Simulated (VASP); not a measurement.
# MgB2 (P6/mmm) in VASP: single point with r2SCAN

Aim: the single point of MgB2 with r2SCAN.

Everything below comes from runs of VASP 6.6.1. Logs are shortened: lines on timing, memory, paths and dates and some standing lists are left out, and cuts for length are marked.

### Step 1. Starting point

It takes space group P6/mmm (No. 191, hexagonal). The conventional cell has a = 3.066 Å, b = 3.066 Å, c = 3.517 Å, α = 90.00°, β = 90.00°, γ = 120.00°. Mg (site symmetry 6/mmm) has 12 B at 2.50 Å as nearest neighbours. B (site symmetry -6m2) has 3 B at 1.77 Å as nearest neighbours.

### Step 2. Single point, r2SCAN

POSCAR reads:

```
MgB2
1.0
    3.0663929968      0.0000000000      0.0000000000
   -1.5331964984      2.6555742333      0.0000000000
    0.0000000000      0.0000000000      3.5174982544
Mg B
1 2
Direct
    0.0000000000      0.0000000000      0.0000000000
    0.3333333333      0.6666666667      0.5000000000
    0.6666666667      0.3333333333      0.5000000000
```

INCAR.step1 reads:

```
SYSTEM = MgB2
PREC = Accurate ; ENCUT = 520
ISMEAR = 0 ; SIGMA = 0.1
LREAL = .FALSE. ; LASPH = .TRUE.
NELM = 100 ; NBANDS = 11
GGA = PE ; ALGO = Normal
EDIFF = 1E-4 ; LWAVE = .TRUE.
LCHARG = .FALSE.
```

INCAR.step2 reads:

```
SYSTEM = MgB2
PREC = Accurate ; ENCUT = 520
EDIFF = 1E-7 ; ISMEAR = 0
SIGMA = 0.1 ; LREAL = .FALSE.
LASPH = .TRUE. ; NELM = 100
ALGO = Normal ; ISIF = 2
LWAVE = .FALSE. ; LCHARG = .TRUE.
METAGGA = R2SCAN ; LMIXTAU = .TRUE.
LELF = .TRUE. ; LVHAR = .TRUE.
NBANDS = 11 ; ISTART = 1
```

KPOINTS reads:

```
regular mesh
0
G
  15 15 10
  0 0 0
```

Potentials or basis: VASP PAW PBE potentials, release 64 (Mg, B).

Command:

```
cat potpaw_PBE.64/Mg/POTCAR potpaw_PBE.64/B/POTCAR > POTCAR
cp INCAR.step1 INCAR
mpirun -np 1 vasp_std > vasp.out
cp INCAR.step2 INCAR
mpirun -np 1 vasp_std > vasp.out
```

OUTCAR:

```text
SYSTEM = MgB2
   PREC = Accurate
   ENCUT = 520
   EDIFF = 1E-7
   ISMEAR = 0
   LREAL = .FALSE.
   LASPH = .TRUE.
   NELM = 100
   ISIF = 2
   METAGGA = R2SCAN
   ISTART = 1

 ion  position               nearest neighbor table
   1  0.000  0.000  0.000-   2 2.50   3 2.50   2 2.50   3 2.50   3 2.50   3 2.50   2 2.50   2 2.50
                             3 2.50   3 2.50   2 2.50   2 2.50
   2  0.333  0.667  0.500-   3 1.77   3 1.77   3 1.77   1 2.50   1 2.50   1 2.50   1 2.50   1 2.50
                             1 2.50
   3  0.667  0.333  0.500-   2 1.77   2 1.77   2 1.77   1 2.50   1 2.50   1 2.50   1 2.50   1 2.50
                             1 2.50

  LATTYP: Found a hexagonal cell.
 ALAT       =     3.0663929968
 C/A-ratio  =     1.1471126689

  Lattice vectors:

 A1 = (   3.0663929968,   0.0000000000,   0.0000000000)
 A2 = (  -1.5331964984,   2.6555742333,   0.0000000000)
 A3 = (   0.0000000000,   0.0000000000,   3.5174982544)

Analysis of symmetry for initial positions (statically):
=====================================================================
 Subroutine PRICEL returns:
 Original cell was already a primitive cell.

 Routine SETGRP: Setting up the symmetry group for a
 hexagonal supercell.

 Subroutine GETGRP returns: Found 24 space group operations
 (whereof 24 operations were pure point group operations)
 out of a pool of 24 trial point group operations.

The static configuration has the point symmetry D_6h.

Analysis of symmetry for dynamics (positions and initial velocities):
=====================================================================
 Subroutine PRICEL returns:
 Original cell was already a primitive cell.

 Routine SETGRP: Setting up the symmetry group for a
 hexagonal supercell.

 Subroutine GETGRP returns: Found 24 space group operations
 (whereof 24 operations were pure point group operations)
 out of a pool of 24 trial point group operations.

The dynamic configuration has the point symmetry D_6h.

 Subroutine INISYM returns: Found 24 space group operations
 (whereof 24 operations are pure point group operations),
 and found     1 'primitive' translations

----------------------------------------------------------------------------------------

                                     Primitive cell

  volume of cell :      28.6431

  direct lattice vectors                    reciprocal lattice vectors
     3.066392997  0.000000000  0.000000000     0.326116059  0.188283195  0.000000000
    -1.533196498  2.655574233  0.000000000     0.000000000  0.376566389  0.000000000
     0.000000000  0.000000000  3.517498254     0.000000000  0.000000000  0.284292963

  length of vectors
     3.066392997  3.066392997  3.517498254     0.376566389  0.376566389  0.284292963

  position of ions in fractional coordinates (direct lattice)
     0.000000000  0.000000000  0.000000000
     0.333333333  0.666666667  0.500000000
     0.666666667  0.333333333  0.500000000

  ion indices of the primitive-cell ions
   primitive index   ion index
                 1           1
                 2           2
                 3           3

----------------------------------------------------------------------------------------

 KPOINTS: regular mesh

Automatic generation of k-mesh.
 Grid dimensions read from file:
 generate k-points for:   15   15   10

 Generating k-lattice:

  Cartesian coordinates                     Fractional coordinates (reciprocal lattice)
     0.021741071  0.012552213  0.000000000     0.066666667 -0.000000000  0.000000000
     0.000000000  0.025104426  0.000000000     0.000000000  0.066666667  0.000000000
     0.000000000  0.000000000  0.028429296     0.000000000  0.000000000  0.100000000

  Length of vectors
     0.025104426  0.025104426  0.028429296

  Shift w.r.t. Gamma in fractional coordinates (k-lattice)
     0.000000000  0.000000000  0.000000000

 Subroutine IBZKPT returns following result:
 ===========================================

 Found    162 irreducible k-points:

 Following reciprocal coordinates:
            Coordinates               Weight
  0.000000  0.000000  0.000000      1.000000
  0.066667 -0.000000  0.000000      6.000000
  0.133333 -0.000000  0.000000      6.000000
  0.200000  0.000000  0.000000      6.000000
  0.266667 -0.000000  0.000000      6.000000
  0.333333 -0.000000  0.000000      6.000000
[... 16 lines left out ...]
  0.333333  0.200000  0.000000     12.000000
  0.400000  0.200000  0.000000      6.000000
 [... further k-points ...]
   k-points           NKPTS =    162   k-points in BZ     NKDIM =    162   number of bands    NBANDS=     11
   number of dos      NEDOS =    301   number of ions     NIONS =      3
   total plane-waves  NPLWV =  16128
   dimension x,y,z NGX =    24 NGY =   24 NGZ =   28
   dimension x,y,z NGXF=    48 NGYF=   48 NGZF=   56
   ions per type =               1   2
   NGX,Y,Z   is equivalent  to a cutoff of  13.01, 13.01, 13.23 a.u.
   NGXF,Y,Z  is equivalent  to a cutoff of  26.02, 26.02, 26.47 a.u.
 SYSTEM =  MgB2
   PREC   = accura    normal or accurate (medium, high low for compatibility)
   ISTART =      1    job   : 0-new  1-cont  2-samecut
   ICHARG =      0    charge: 1-file 2-atom 10-const
   ISPIN  =      1    spin polarized calculation?
   LNONCOLLINEAR =      F non collinear calculations
   LSORBIT =      F    spin-orbit coupling
   LASPH  =      T    aspherical Exc in radial PAW
   ENCUT  =  520.0 eV  38.22 Ry    6.18 a.u.   5.70  5.70  6.54*2*pi/ulx,y,z
   NELM   =    100;   NELMIN=  2; NELMDL=  0     # of ELM steps
   EDIFF  = 0.1E-06   stopping-criterion for ELM
   LREAL  =      F    real-space projection
   EDIFFG = 0.1E-05   stopping-criterion for IOM
   NSW    =      0    number of steps for IOM
   IBRION =     -1    ionic relax: 0-MD 1-quasi-New 2-CG
   NFREE  =      0    steps in history (QN), initial steepest desc. (CG)
   ISIF   =      2    stress and relaxation
   ISYM   =      2    0-nonsym 1-usesym 2-fastsym
   POTIM  = 0.5000    time-step for ionic-motion
   TEBEG  =    0.0;   TEEND  =   0.0 temperature during run
   PSTRESS=    0.0 pullay stress
   NELECT =       8.0000    total number of electrons
   NUPDOWN=      -1.0000    fix difference up-down
   EMIN   =  10.00;   EMAX   =-10.00  energy-range for DOS
   EFERMI =   0.00;   METHOD = LEGACY
   ISMEAR =     0;   SIGMA  =   0.10  broadening in eV -4-tet -1-fermi 0-gaus
   EFERMI_NEDOS =   21; number of points for ismear=-14 and -15
   IALGO  =     38    algorithm
   IMIX   =      4    mixing-type and parameters
     AMIX     =   0.40;   BMIX     =  1.00
     AMIX_MAG =   1.60;   BMIX_MAG =  1.00
  volume/ion in A,a.u.               =       9.55        64.43
  Fermi-wavevector in a.u.,A,eV,Ry     =   1.070117  2.022229 15.580730  1.145151
  Thomas-Fermi vector in A             =   2.205818
   LORBIT       =      0    0 simple, 1 ext, 2 COOP (PROOUT), +10 PAW based schemes
   METAGGA = R2SCAN    functional components
   LHFCALC =     F    Hartree Fock is set to
   AEXX    =    0.0000 exact exchange contribution
   IVDW    =     0    specifies the selected vdW correction
   LEPSILON=     F    determine dielectric tensor
   LRPA    =     F    only Hartree local field effects (RPA)
 non-spin polarized calculation
 Gauss-broadening in eV      SIGMA  =   0.10
  energy-cutoff  :      520.00
  volume of cell :       28.64
 maximum number of plane-waves:       784
 NGX is ok and might be reduce to    24
   NGX = 11   NGY = 11   NGZ = 13

 number of electron       8.0000000 magnetization

 Free energy of the ion-electron system (eV)
  ---------------------------------------------------
  ext. energy  EPLUGINS =         0.00000000
  ---------------------------------------------------
  free energy    TOTEN  =       -19.40639115 eV

  energy without entropy =      -19.40358198  energy(sigma->0) =      -19.40498657

 E-fermi :   5.3588     XC(G=0): -11.5831

 val. band max:        5.3568574506   @ k =   0.3333   0.1333   0.5000
 cond. band min:       5.3854120040   @ k =   0.0667  -0.0000   0.1000
 fundamental gap:      0.0285545534
 Fermi energy:         5.3587731101

 k-point     1 :       0.0000    0.0000    0.0000
  band No.  band energies     occupation
      1      -7.9365      2.00000
      2       2.1639      2.00000
      3       5.7870      0.00000
      4       5.7870      0.00000
      5       7.3064      0.00000
      6      12.0939      0.00000
      7      12.0939      0.00000
      8      14.0753      0.00000
      9      16.3159      0.00000
     10      19.4042      0.00000
     11      22.7503      0.00000

 k-point     2 :       0.0667   -0.0000    0.0000
  band No.  band energies     occupation
      1      -7.8542      2.00000
      2       2.2447      2.00000
      3       5.3473      1.12932
      4       5.5820      0.00159
      5       7.3764      0.00000
      6      12.0778      0.00000
      7      12.4684      0.00000
      8      14.2659      0.00000
      9      15.9899      0.00000
     10      19.7993      0.00000
     11      22.3447      0.00000

 k-point     3 :       0.1333   -0.0000    0.0000
  band No.  band energies     occupation
      1      -7.6080      2.00000
      2       2.4861      2.00000
      3       4.2502      2.00000
      4       5.0884      1.99987
      5       7.5958      0.00000
      6      11.8723      0.00000
      7      13.4662      0.00000
      8      14.8155      0.00000
      9      15.0957      0.00000
     10      20.8546      0.00000
     11      21.5174      0.00000
[... 267 lines left out ...]
 k-point    23 :       0.3333    0.2000    0.0000
  band No.  band energies     occupation
      1      -4.0739      2.00000
      2      -1.6988      2.00000
      3       0.7778      2.00000
      4       5.7405      0.00000
      5       8.7903      0.00000
      6      10.8908      0.00000
      7      12.2871      0.00000
      8      14.4399      0.00000
      9      15.7760      0.00000
     10      18.2439      0.00000
     11      19.1500      0.00000

 k-point    24 :       0.4000    0.2000    0.0000
  band No.  band energies     occupation
      1      -3.3513      2.00000
      2      -2.5219      2.00000
      3       0.6751      2.00000
      4       6.1609      0.00000
      5       8.2776      0.00000
      6      11.4886      0.00000
      7      11.7817      0.00000
      8      14.3804      0.00000
      9      15.6180      0.00000
     10      18.2766      0.00000
     11      20.1889      0.00000

 [... further k-points ...]
[... 5 lines left out ...]
  --------------------------------------------------------------------------------------
  -------------------------------------------------------------------------------------
  Total       -0.0533650     -0.0533650     -0.1154043     -0.0000000     -0.0000000      0.0000000
  in kB       -2.9850170     -2.9850170     -6.4552390     -0.0000000     -0.0000000      0.0000000
  external PRESSURE =      -4.1417577 kB  Pullay stress =       0.0000000 kB

 VOLUME and BASIS-vectors are now :
 -----------------------------------------------------------------------------
  energy-cutoff  :      520.00
  volume of cell :       28.64
      direct lattice vectors                 reciprocal lattice vectors
     3.066392997  0.000000000  0.000000000     0.326116059  0.188283195  0.000000000
    -1.533196498  2.655574233  0.000000000     0.000000000  0.376566389  0.000000000
     0.000000000  0.000000000  3.517498254     0.000000000  0.000000000  0.284292963

 POSITION                                       TOTAL-FORCE (eV/Angst)
 -----------------------------------------------------------------------------------
      0.00000      0.00000      0.00000         0.000000      0.000000      0.000000
     -0.00000      1.77038      1.75875         0.000000      0.000000     -0.000000
      1.53320      0.88519      1.75875        -0.000000     -0.000000      0.000000
 -----------------------------------------------------------------------------------
    total drift:                                0.000000     -0.000000      0.000000

  FREE ENERGIE OF THE ION-ELECTRON SYSTEM (eV)
  ---------------------------------------------------
  free  energy   TOTEN  =       -19.4063911505 eV

  energy  without entropy=      -19.4035819844  energy(sigma->0) =      -19.40498657
```

Wall time 2.8 min (1 thread of Intel Xeon Platinum 8259CL at 2.50GHz (Skylake/Cascade Lake), shared host); peak memory 0.19 GiB.

Results:

| Quantity | Value |
| --- | --- |
| Free energy | -19.4064 eV |
| Pressure | -0.4 GPa |
| Band gap on the k mesh | none (metal or under the smearing width) |

Caveat: the PAW data sets were made with another functional, which shifts forces and pressure a little.
